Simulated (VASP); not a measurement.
# K3Cd (Pm-3m) in VASP: a series of runs

The runs below take K3Cd through single point, with PBEsol.

All numbers are computed with VASP 6.6.1; they aren't measurements. Logs are shortened: lines on timing, memory, paths and dates and some standing lists are left out, and cuts for length are marked.

## Step 1: The cell of the first run

It takes space group Pm-3m (No. 221, cubic). Conventional cell: a = 5.752 Å, b = 5.752 Å, c = 5.752 Å, α = 90.00°, β = 90.00°, γ = 90.00°. Within 5.3 Å of K (site symmetry 4/mmm) lie 8 K at 4.07 Å and 4 Cd at 4.07 Å. Cd (site symmetry m-3m) has 12 K at 4.07 Å within 5.3 Å.

## Step 2: Single point, PBEsol (strained)

File INCAR:

```
  PREC = Accurate
  ENCUT = 520
  EDIFF = 1E-7
  ISMEAR = 0
  SIGMA = 0.1
  LREAL = F
  LASPH = T
  NELM = 60
  ALGO = Fast
  ISIF = 2
  LWAVE = F
  LCHARG = T
  GGA = PS
  LELF = T
  LVHAR = T
  NBANDS = 28
```

File KPOINTS:

```
Automatic mesh
0
Gamma
  8 8 8
```

File POSCAR:

```
K3Cd
1.0
    5.7522911352      0.0000000000      0.0000000000
    0.0000000000      5.7522911352      0.0000000000
    0.0000000000      0.0000000000      5.7522911352
K Cd
3 1
Direct
    0.0000000000      0.5000000000      0.5000000000
    0.5000000000      0.0000000000      0.5000000000
    0.5000000000      0.5000000000      0.0000000000
    0.0000000000      0.0000000000      0.0000000000
```

Potentials or basis: VASP PAW PBE potentials, release 64 (K_sv, Cd).

Launch:

```console
cat potpaw_PBE.64/K_sv/POTCAR potpaw_PBE.64/Cd/POTCAR > POTCAR
mpirun -np 1 vasp_std > vasp.out
```

OUTCAR:

```text
PREC = Accurate
   ENCUT = 520
   EDIFF = 1E-7
   ISMEAR = 0
   LREAL = F
   LASPH = T
   NELM = 60
   ISIF = 2
   GGA = PS

 ion  position               nearest neighbor table
   1  0.000  0.500  0.500-
   2  0.500  0.000  0.500-
   3  0.500  0.500  0.000-
   4  0.000  0.000  0.000-

  LATTYP: Found a simple cubic cell.
 ALAT       =     5.7522911352

  Lattice vectors:

 A1 = (   5.7522911352,   0.0000000000,   0.0000000000)
 A2 = (   0.0000000000,   5.7522911352,   0.0000000000)
 A3 = (   0.0000000000,   0.0000000000,   5.7522911352)

Analysis of symmetry for initial positions (statically):
=====================================================================
 Subroutine PRICEL returns:
 Original cell was already a primitive cell.

 Routine SETGRP: Setting up the symmetry group for a
 simple cubic supercell.

 Subroutine GETGRP returns: Found 48 space group operations
 (whereof 48 operations were pure point group operations)
 out of a pool of 48 trial point group operations.

The static configuration has the point symmetry O_h .

Analysis of symmetry for dynamics (positions and initial velocities):
=====================================================================
 Subroutine PRICEL returns:
 Original cell was already a primitive cell.

 Routine SETGRP: Setting up the symmetry group for a
 simple cubic supercell.

 Subroutine GETGRP returns: Found 48 space group operations
 (whereof 48 operations were pure point group operations)
 out of a pool of 48 trial point group operations.

The dynamic configuration has the point symmetry O_h .

 Subroutine INISYM returns: Found 48 space group operations
 (whereof 48 operations are pure point group operations),
 and found     1 'primitive' translations

----------------------------------------------------------------------------------------

                                     Primitive cell

  volume of cell :     190.3367

  direct lattice vectors                    reciprocal lattice vectors
     5.752291135  0.000000000  0.000000000     0.173843774  0.000000000  0.000000000
     0.000000000  5.752291135  0.000000000     0.000000000  0.173843774  0.000000000
     0.000000000  0.000000000  5.752291135     0.000000000  0.000000000  0.173843774

  length of vectors
     5.752291135  5.752291135  5.752291135     0.173843774  0.173843774  0.173843774

  position of ions in fractional coordinates (direct lattice)
     0.000000000  0.500000000  0.500000000
     0.500000000  0.000000000  0.500000000
     0.500000000  0.500000000  0.000000000
     0.000000000  0.000000000  0.000000000

  ion indices of the primitive-cell ions
   primitive index   ion index
                 1           1
                 2           2
                 3           3
                 4           4

----------------------------------------------------------------------------------------

 KPOINTS: Automatic mesh

Automatic generation of k-mesh.
 Grid dimensions read from file:
 generate k-points for:    8    8    8

 Generating k-lattice:

  Cartesian coordinates                     Fractional coordinates (reciprocal lattice)
     0.021730472  0.000000000  0.000000000     0.125000000  0.000000000  0.000000000
     0.000000000  0.021730472  0.000000000     0.000000000  0.125000000  0.000000000
     0.000000000  0.000000000  0.021730472     0.000000000  0.000000000  0.125000000

  Length of vectors
     0.021730472  0.021730472  0.021730472

  Shift w.r.t. Gamma in fractional coordinates (k-lattice)
     0.000000000  0.000000000  0.000000000

 Subroutine IBZKPT returns following result:
 ===========================================

 Found     35 irreducible k-points:

 Following reciprocal coordinates:
            Coordinates               Weight
  0.000000  0.000000  0.000000      1.000000
  0.125000  0.000000  0.000000      6.000000
  0.250000  0.000000  0.000000      6.000000
  0.375000  0.000000  0.000000      6.000000
  0.500000  0.000000  0.000000      3.000000
  0.125000  0.125000  0.000000     12.000000
[... 16 lines left out ...]
  0.375000  0.375000  0.125000     24.000000
  0.500000  0.375000  0.125000     24.000000
 [... further k-points ...]
   k-points           NKPTS =     35   k-points in BZ     NKDIM =     35   number of bands    NBANDS=     28
   number of dos      NEDOS =    301   number of ions     NIONS =      4
   total plane-waves  NPLWV = 110592
   dimension x,y,z NGX =    48 NGY =   48 NGZ =   48
   dimension x,y,z NGXF=    96 NGYF=   96 NGZF=   96
   ions per type =               3   1
   NGX,Y,Z   is equivalent  to a cutoff of  13.87, 13.87, 13.87 a.u.
   NGXF,Y,Z  is equivalent  to a cutoff of  27.74, 27.74, 27.74 a.u.
 SYSTEM =  unknown system
   PREC   = accura    normal or accurate (medium, high low for compatibility)
   ISTART =      0    job   : 0-new  1-cont  2-samecut
   ICHARG =      2    charge: 1-file 2-atom 10-const
   ISPIN  =      1    spin polarized calculation?
   LNONCOLLINEAR =      F non collinear calculations
   LSORBIT =      F    spin-orbit coupling
   LASPH  =      T    aspherical Exc in radial PAW
   ENCUT  =  520.0 eV  38.22 Ry    6.18 a.u.  10.70 10.70 10.70*2*pi/ulx,y,z
   NELM   =     60;   NELMIN=  2; NELMDL= -5     # of ELM steps
   EDIFF  = 0.1E-06   stopping-criterion for ELM
   LREAL  =      F    real-space projection
   EDIFFG = 0.1E-05   stopping-criterion for IOM
   NSW    =      0    number of steps for IOM
   IBRION =     -1    ionic relax: 0-MD 1-quasi-New 2-CG
   NFREE  =      0    steps in history (QN), initial steepest desc. (CG)
   ISIF   =      2    stress and relaxation
   ISYM   =      2    0-nonsym 1-usesym 2-fastsym
   POTIM  = 0.5000    time-step for ionic-motion
   TEBEG  =    0.0;   TEEND  =   0.0 temperature during run
   PSTRESS=    0.0 pullay stress
   NELECT =      39.0000    total number of electrons
   NUPDOWN=      -1.0000    fix difference up-down
   EMIN   =  10.00;   EMAX   =-10.00  energy-range for DOS
   EFERMI =   0.00;   METHOD = LEGACY
   ISMEAR =     0;   SIGMA  =   0.10  broadening in eV -4-tet -1-fermi 0-gaus
   EFERMI_NEDOS =   21; number of points for ismear=-14 and -15
   IALGO  =     68    algorithm
   IMIX   =      4    mixing-type and parameters
     AMIX     =   0.40;   BMIX     =  1.00
     AMIX_MAG =   1.60;   BMIX_MAG =  1.00
  volume/ion in A,a.u.               =      47.58       321.11
  Fermi-wavevector in a.u.,A,eV,Ry     =   0.965137  1.823844 12.673676  0.931489
  Thomas-Fermi vector in A             =   2.094828
   LORBIT       =      0    0 simple, 1 ext, 2 COOP (PROOUT), +10 PAW based schemes
   GGA     = PS    functional components
   LHFCALC =     F    Hartree Fock is set to
   AEXX    =    0.0000 exact exchange contribution
   IVDW    =     0    specifies the selected vdW correction
   LEPSILON=     F    determine dielectric tensor
   LRPA    =     F    only Hartree local field effects (RPA)
 non-spin polarized calculation
 RMM-DIIS sequential band-by-band and
 Gauss-broadening in eV      SIGMA  =   0.10
  energy-cutoff  :      520.00
  volume of cell :      190.34
 maximum number of plane-waves:      5160
 NGX is ok and might be reduce to    48
   NGX = 21   NGY = 21   NGZ = 21

 number of electron      38.9999999 magnetization

 Free energy of the ion-electron system (eV)
  ---------------------------------------------------
  ext. energy  EPLUGINS =         0.00000000
  ---------------------------------------------------
  free energy    TOTEN  =        -4.29869430 eV

  energy without entropy =       -4.27873555  energy(sigma->0) =       -4.28871492

 E-fermi :   0.5300     XC(G=0):  -7.0363

 val. band max:        0.5191767214   @ k =   0.2500   0.2500   0.1250
 cond. band min:       0.5455452128   @ k =   0.5000   0.5000   0.0000
 fundamental gap:      0.0263684914
 Fermi energy:         0.5299721124

 k-point     1 :       0.0000    0.0000    0.0000
  band No.  band energies     occupation
      1     -31.1990      2.00000
      2     -31.1717      2.00000
      3     -31.1717      2.00000
      4     -14.8580      2.00000
      5     -14.8580      2.00000
      6     -14.8580      2.00000
[... 20 lines left out ...]
     27       3.4314      0.00000
     28       4.2390      0.00000

 k-point     2 :       0.1250    0.0000    0.0000
  band No.  band energies     occupation
      1     -31.1980      2.00000
      2     -31.1726      2.00000
      3     -31.1717      2.00000
      4     -14.8542      2.00000
      5     -14.8542      2.00000
      6     -14.8521      2.00000
[... 20 lines left out ...]
     27       3.4751      0.00000
     28       4.1265      0.00000

 k-point     3 :       0.2500    0.0000    0.0000
  band No.  band energies     occupation
      1     -31.1955      2.00000
      2     -31.1751      2.00000
      3     -31.1716      2.00000
      4     -14.8443      2.00000
      5     -14.8443      2.00000
      6     -14.8351      2.00000
[... 20 lines left out ...]
     27       3.5968      0.00000
     28       3.8666      0.00000

 k-point     4 :       0.3750    0.0000    0.0000
  band No.  band energies     occupation
      1     -31.1920      2.00000
      2     -31.1786      2.00000
      3     -31.1716      2.00000
      4     -14.8327      2.00000
      5     -14.8327      2.00000
      6     -14.8103      2.00000
[... 20 lines left out ...]
     27       3.7558      0.00000
     28       4.3307      0.00000

 k-point     5 :       0.5000    0.0000    0.0000
  band No.  band energies     occupation
      1     -31.1898      2.00000
      2     -31.1807      2.00000
      3     -31.1716      2.00000
      4     -14.8273      2.00000
      5     -14.8273      2.00000
      6     -14.7924      2.00000
[... 20 lines left out ...]
     27       3.8423      0.00000
     28       4.7751      0.00000

 k-point     6 :       0.1250    0.1250    0.0000
  band No.  band energies     occupation
      1     -31.1971      2.00000
      2     -31.1730      2.00000
      3     -31.1721      2.00000
      4     -14.8586      2.00000
      5     -14.8504      2.00000
      6     -14.8388      2.00000
[... 463 lines left out ...]
      5     -14.7990      2.00000
      6     -14.7755      2.00000
[... 20 lines left out ...]
     27       4.1502      0.00000
     28       4.4844      0.00000

 k-point    22 :       0.5000    0.2500    0.1250
  band No.  band energies     occupation
      1     -31.1866      2.00000
      2     -31.1807      2.00000
      3     -31.1747      2.00000
      4     -14.8767      2.00000
      5     -14.7908      2.00000
      6     -14.7840      2.00000
[... 20 lines left out ...]
     27       4.0410      0.00000
     28       4.4431      0.00000

 k-point    23 :       0.3750    0.3750    0.1250
  band No.  band energies     occupation
      1     -31.1859      2.00000
      2     -31.1793      2.00000
      3     -31.1767      2.00000
      4     -14.8869      2.00000
      5     -14.7952      2.00000
      6     -14.7825      2.00000
[... 20 lines left out ...]
     27       4.2711      0.00000
     28       4.4674      0.00000

 k-point    24 :       0.5000    0.3750    0.1250
  band No.  band energies     occupation
      1     -31.1839      2.00000
      2     -31.1807      2.00000
      3     -31.1774      2.00000
      4     -14.8900      2.00000
      5     -14.8009      2.00000
      6     -14.7770      2.00000
[... 20 lines left out ...]
     27       4.2132      0.00000
     28       4.6493      0.00000

 [... further k-points ...]

------------------------ aborting loop because EDIFF is reached ----------------------------------------

  FORCE on cell =-STRESS in cart. coord.  units (eV):
  Direction    XX          YY          ZZ          XY          YZ          ZX
  --------------------------------------------------------------------------------------
  -------------------------------------------------------------------------------------
  Total        0.1483057      0.1483057      0.1483057      0.0000000     -0.0000000      0.0000000
  in kB        1.2483776      1.2483776      1.2483776      0.0000000     -0.0000000      0.0000000
  external PRESSURE =       1.2483776 kB  Pullay stress =       0.0000000 kB

 VOLUME and BASIS-vectors are now :
 -----------------------------------------------------------------------------
  energy-cutoff  :      520.00
  volume of cell :      190.34
      direct lattice vectors                 reciprocal lattice vectors
     5.752291135  0.000000000  0.000000000     0.173843774  0.000000000  0.000000000
     0.000000000  5.752291135  0.000000000     0.000000000  0.173843774  0.000000000
     0.000000000  0.000000000  5.752291135     0.000000000  0.000000000  0.173843774

 POSITION                                       TOTAL-FORCE (eV/Angst)
 -----------------------------------------------------------------------------------
      0.00000      2.87615      2.87615         0.000000      0.000000      0.000000
      2.87615      0.00000      2.87615         0.000000      0.000000      0.000000
      2.87615      2.87615      0.00000         0.000000      0.000000      0.000000
      0.00000      0.00000      0.00000         0.000000      0.000000      0.000000
 -----------------------------------------------------------------------------------
    total drift:                                0.000000     -0.000000     -0.000000

  FREE ENERGIE OF THE ION-ELECTRON SYSTEM (eV)
  ---------------------------------------------------
  free  energy   TOTEN  =        -4.2986943015 eV

  energy  without entropy=       -4.2787355467  energy(sigma->0) =       -4.28871492
```

Run time: 8.1 min. Hardware: 1 thread of Oxide Virtual Turin-like, shared host; peak memory 0.38 GiB.

Results:

- Free energy: -4.2987 eV
- Pressure: 0.1 GPa
- Band gap on the k mesh: zero (an odd number of electrons rules out a gap without spin polarisation)

Levels at points of the mesh, in eV from the Fermi level:
```
           k point  band 16  band 17  band 18  band 19  band 20  band 21  band 22  band 23
(0.00, 0.00, 0.00)    -8.56    -8.56    -4.02    -0.37     1.26     1.26     1.26     1.69
(0.50, 0.00, 0.00)    -8.56    -8.55    -3.45    -1.55     1.07     1.17     1.17     2.20
(0.50, 0.50, 0.00)    -8.56    -8.55    -3.12    -0.64    -0.64     0.02     1.26     2.70
(0.50, 0.50, 0.50)    -8.55    -8.55    -3.02     0.23     0.23     0.23     0.93     0.93
```

Caveat: the cell differs from its parent crystal (strained); the PAW data sets were made with another functional, which shifts forces and pressure a little.

## Step 3: Single point, PBEsol (strained)

File INCAR:

```
PREC = Accurate ; ENCUT = 520
EDIFF = 1E-6 ; ISMEAR = 0
SIGMA = 0.1 ; LREAL = F
LASPH = T ; NELM = 60
ALGO = Fast ; ISIF = 2
LWAVE = F ; LCHARG = F
GGA = PS ; NBANDS = 28
```

KPOINTS is that of step 2.

File POSCAR:

```
K3Cd
1.0
    5.9853473268      0.0000000000      0.0000000000
    0.0000000000      5.9853473268      0.0000000000
    0.0000000000      0.0000000000      5.9853473268
K Cd
3 1
Direct
    0.0000000000      0.5000000000      0.5000000000
    0.5000000000      0.0000000000      0.5000000000
    0.5000000000      0.5000000000      0.0000000000
    0.0000000000      0.0000000000      0.0000000000
```

Potentials or basis: VASP PAW PBE potentials, release 64 (K_sv, Cd).

Launch:

```console
cat potpaw_PBE.64/K_sv/POTCAR potpaw_PBE.64/Cd/POTCAR > POTCAR
mpirun -np 1 vasp_std > vasp.out
```

Run time: 5.3 min. Hardware: 1 thread of Oxide Virtual Turin-like, shared host; peak memory 0.4 GiB.

The run converged. Its results:

```
Free energy            : -4.2707 eV
Pressure               : -0.5 GPa
Band gap on the k mesh : zero (an odd number of electrons rules out a gap without spin polarisation)
```

Levels at points of the mesh, in eV from the Fermi level:
```csv
k point,band 15,band 16,band 17,band 18,band 19,band 20,band 21,band 22,band 23,band 24
"(0.00, 0.00, 0.00)",-8.55,-8.55,-8.55,-3.81,-0.39,1.14,1.14,1.14,1.66,1.66
"(0.50, 0.00, 0.00)",-8.55,-8.55,-8.55,-3.34,-1.46,1.12,1.16,1.16,1.79,2.39
"(0.50, 0.50, 0.00)",-8.55,-8.55,-8.55,-3.06,-0.58,-0.58,-0.06,1.28,2.60,2.92
"(0.50, 0.50, 0.50)",-8.56,-8.55,-8.55,-2.94,0.22,0.22,0.22,0.86,0.86,0.86
```

Caveat: the cell differs from its parent crystal (strained); the PAW data sets were made with another functional, which shifts forces and pressure a little.

## Step 4: Single point, PBEsol (strained)

File INCAR:

```
SYSTEM = K3Cd
PREC = Accurate
ENCUT = 520
EDIFF = 1E-6
ISMEAR = 0
SIGMA = 0.1
LREAL = .FALSE.
LASPH = .TRUE.
NELM = 80
ALGO = Fast
ISIF = 2
LWAVE = .FALSE.
LCHARG = .FALSE.
GGA = PS
NBANDS = 28
```

File KPOINTS:

```
regular mesh
0
G
  8 8 8
  0 0 0
```

File POSCAR:

```
K3Cd
1.0
    6.0892850306      0.0000000000      0.0000000000
    0.0000000000      6.0892850306      0.0000000000
    0.0000000000      0.0000000000      6.0892850306
K Cd
3 1
Direct
    0.0000000000      0.5000000000      0.5000000000
    0.5000000000      0.0000000000      0.5000000000
    0.5000000000      0.5000000000      0.0000000000
    0.0000000000      0.0000000000      0.0000000000
```

Launch:

```console
cat potpaw_PBE.64/K_sv/POTCAR potpaw_PBE.64/Cd/POTCAR > POTCAR
mpirun -np 1 vasp_std > vasp.out
```

It took 4.7 min on 1 thread of Oxide Virtual Turin-like, shared host; peak memory 0.4 GiB.

Results (log left out):

```
Free energy            : -4.2324 eV
Pressure               : -0.6 GPa
Band gap on the k mesh : zero (an odd number of electrons rules out a gap without spin polarisation)
```

Levels at points of the mesh, in eV from the Fermi level:
```tsv
k point	band 15	band 16	band 17	band 18	band 19	band 20	band 21	band 22	band 23	band 24
(0.00, 0.00, 0.00)	-8.55	-8.55	-8.55	-3.72	-0.41	1.10	1.10	1.10	1.65	1.65
(0.50, 0.00, 0.00)	-8.55	-8.55	-8.55	-3.29	-1.42	1.14	1.15	1.15	1.63	2.35
(0.50, 0.50, 0.00)	-8.55	-8.55	-8.55	-3.03	-0.56	-0.56	-0.09	1.29	2.55	2.87
(0.50, 0.50, 0.50)	-8.56	-8.55	-8.55	-2.92	0.21	0.21	0.21	0.81	0.83	0.83
```

Caveat: the cell differs from its parent crystal (strained); the PAW data sets were made with another functional, which shifts forces and pressure a little.

## Step 5: The runs side by side

```csv
cell,further INCAR settings,gap on the mesh (eV),pressure (GPa)
"a = 5.752 Å, 4 atoms",ALGO = Fast; EDIFF = 1e-07; NBANDS = 28,none,0.1
"a = 5.985 Å, 4 atoms",ALGO = Fast; EDIFF = 1e-06; NBANDS = 28,none,-0.5
"a = 6.089 Å, 4 atoms",ALGO = Fast; EDIFF = 1e-06; NBANDS = 28,none,-0.6
```

Alike in all rows: task single point; level PBEsol; potentials or basis VASP PAW PBE potentials, release 64 (K_sv, Cd); no spin polarisation; k mesh 8 × 8 × 8; cutoff (eV) 520; smearing gaussian 0.1 eV.

Caveats: the PAW data sets were made with another functional, which shifts forces and pressure a little.

Total energies depend on the potentials used, so only differences within one code and one set of settings carry meaning.

The gap in the log of VASP goes by the Fermi energy; the results here count the filled bands.